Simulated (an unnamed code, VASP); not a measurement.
TiPd: VASP beside the unnamed code

File INCAR:

```
SYSTEM = TiPd
  ALGO = Fast
  EDIFF = 1E-6
  ENCUT = 520
  GGA = CA
  ISIF = 2
  ISMEAR = 0
  LASPH = .True.
  LCHARG = .False.
  LREAL = .False.
  LWAVE = .False.
  NBANDS = 18
  NELM = 100
  PREC = Accurate
  SIGMA = 0.15
```

KPOINTS

```
k-points
0
Gamma
  16 16 16
  0 0 0
```

POSCAR

```
TiPd
1.0
    3.1800000000      0.0000000000      0.0000000000
    0.0000000000      3.1800000000      0.0000000000
    0.0000000000      0.0000000000      3.1800000000
Ti Pd
1 1
Direct
    0.4863832484      0.4863832484      0.4863832484
    0.0000000000      0.0000000000      0.0000000000
```

Input for the unnamed code:

```yaml
crystal:
  lattice:
    - [3.18, 0.0, 0.0]
    - [0.0, 3.18, 0.0]
    - [0.0, 0.0, 3.18]
  atoms:
    - { symbol: Ti, position: [0.4863832484, 0.4863832484, 0.4863832484] }
    - { symbol: Pd, position: [0.0, 0.0, 0.0] }
basis:
  ecutwfc: 420
kpoints:
  mp_grid: { grid: [16, 16, 16] }
hamiltonian:
  xc: lda
scf:
  occupations: { method: gaussian, width: 0.15 }
output:
  forces: true
  stress: true
  eigenvalues: true
```

Change from the starting cell: all Ti atoms moved +0.075 Å, as atom 1 towards its neighbour atom 2 (Pd) at 2.754 Å.

Alike in both runs: task single point; functional LDA; k mesh 16 × 16 × 16; occupations gaussian, width 0.15 eV; no spin polarisation.

|  | VASP | unnamed code |
| --- | --- | --- |
| version | VASP 6.6.1 | unnamed code |
| potentials or method | VASP PAW LDA potentials, release 64 (Ti_sv, Pd) | scalar-relativistic, plane waves, PAW |
| plane-wave cutoff (eV) | 520 | 420 |
| valence electrons in the cell | 22 | 30 |

The unnamed code gave:

```
gap on the k mesh at the Fermi level (eV)       : none
pressure (GPa)                                  : -11.3
largest component of the traceless stress (GPa) : 0.05
rms of the force components (eV/Å)              : 0.101
```

Estimate VASP's values.

gap on the k mesh at the Fermi level (eV): none; pressure (GPa): -11.1; largest component of the traceless stress (GPa): 0.05; rms of the force components (eV/Å): 0.103.

Atom by atom the forces differ by 0.003 eV/Å (rms over components). A gap of «none» marks a metal or a gap that the smearing closes. The two sets of potentials don't hold the same shells in valence.
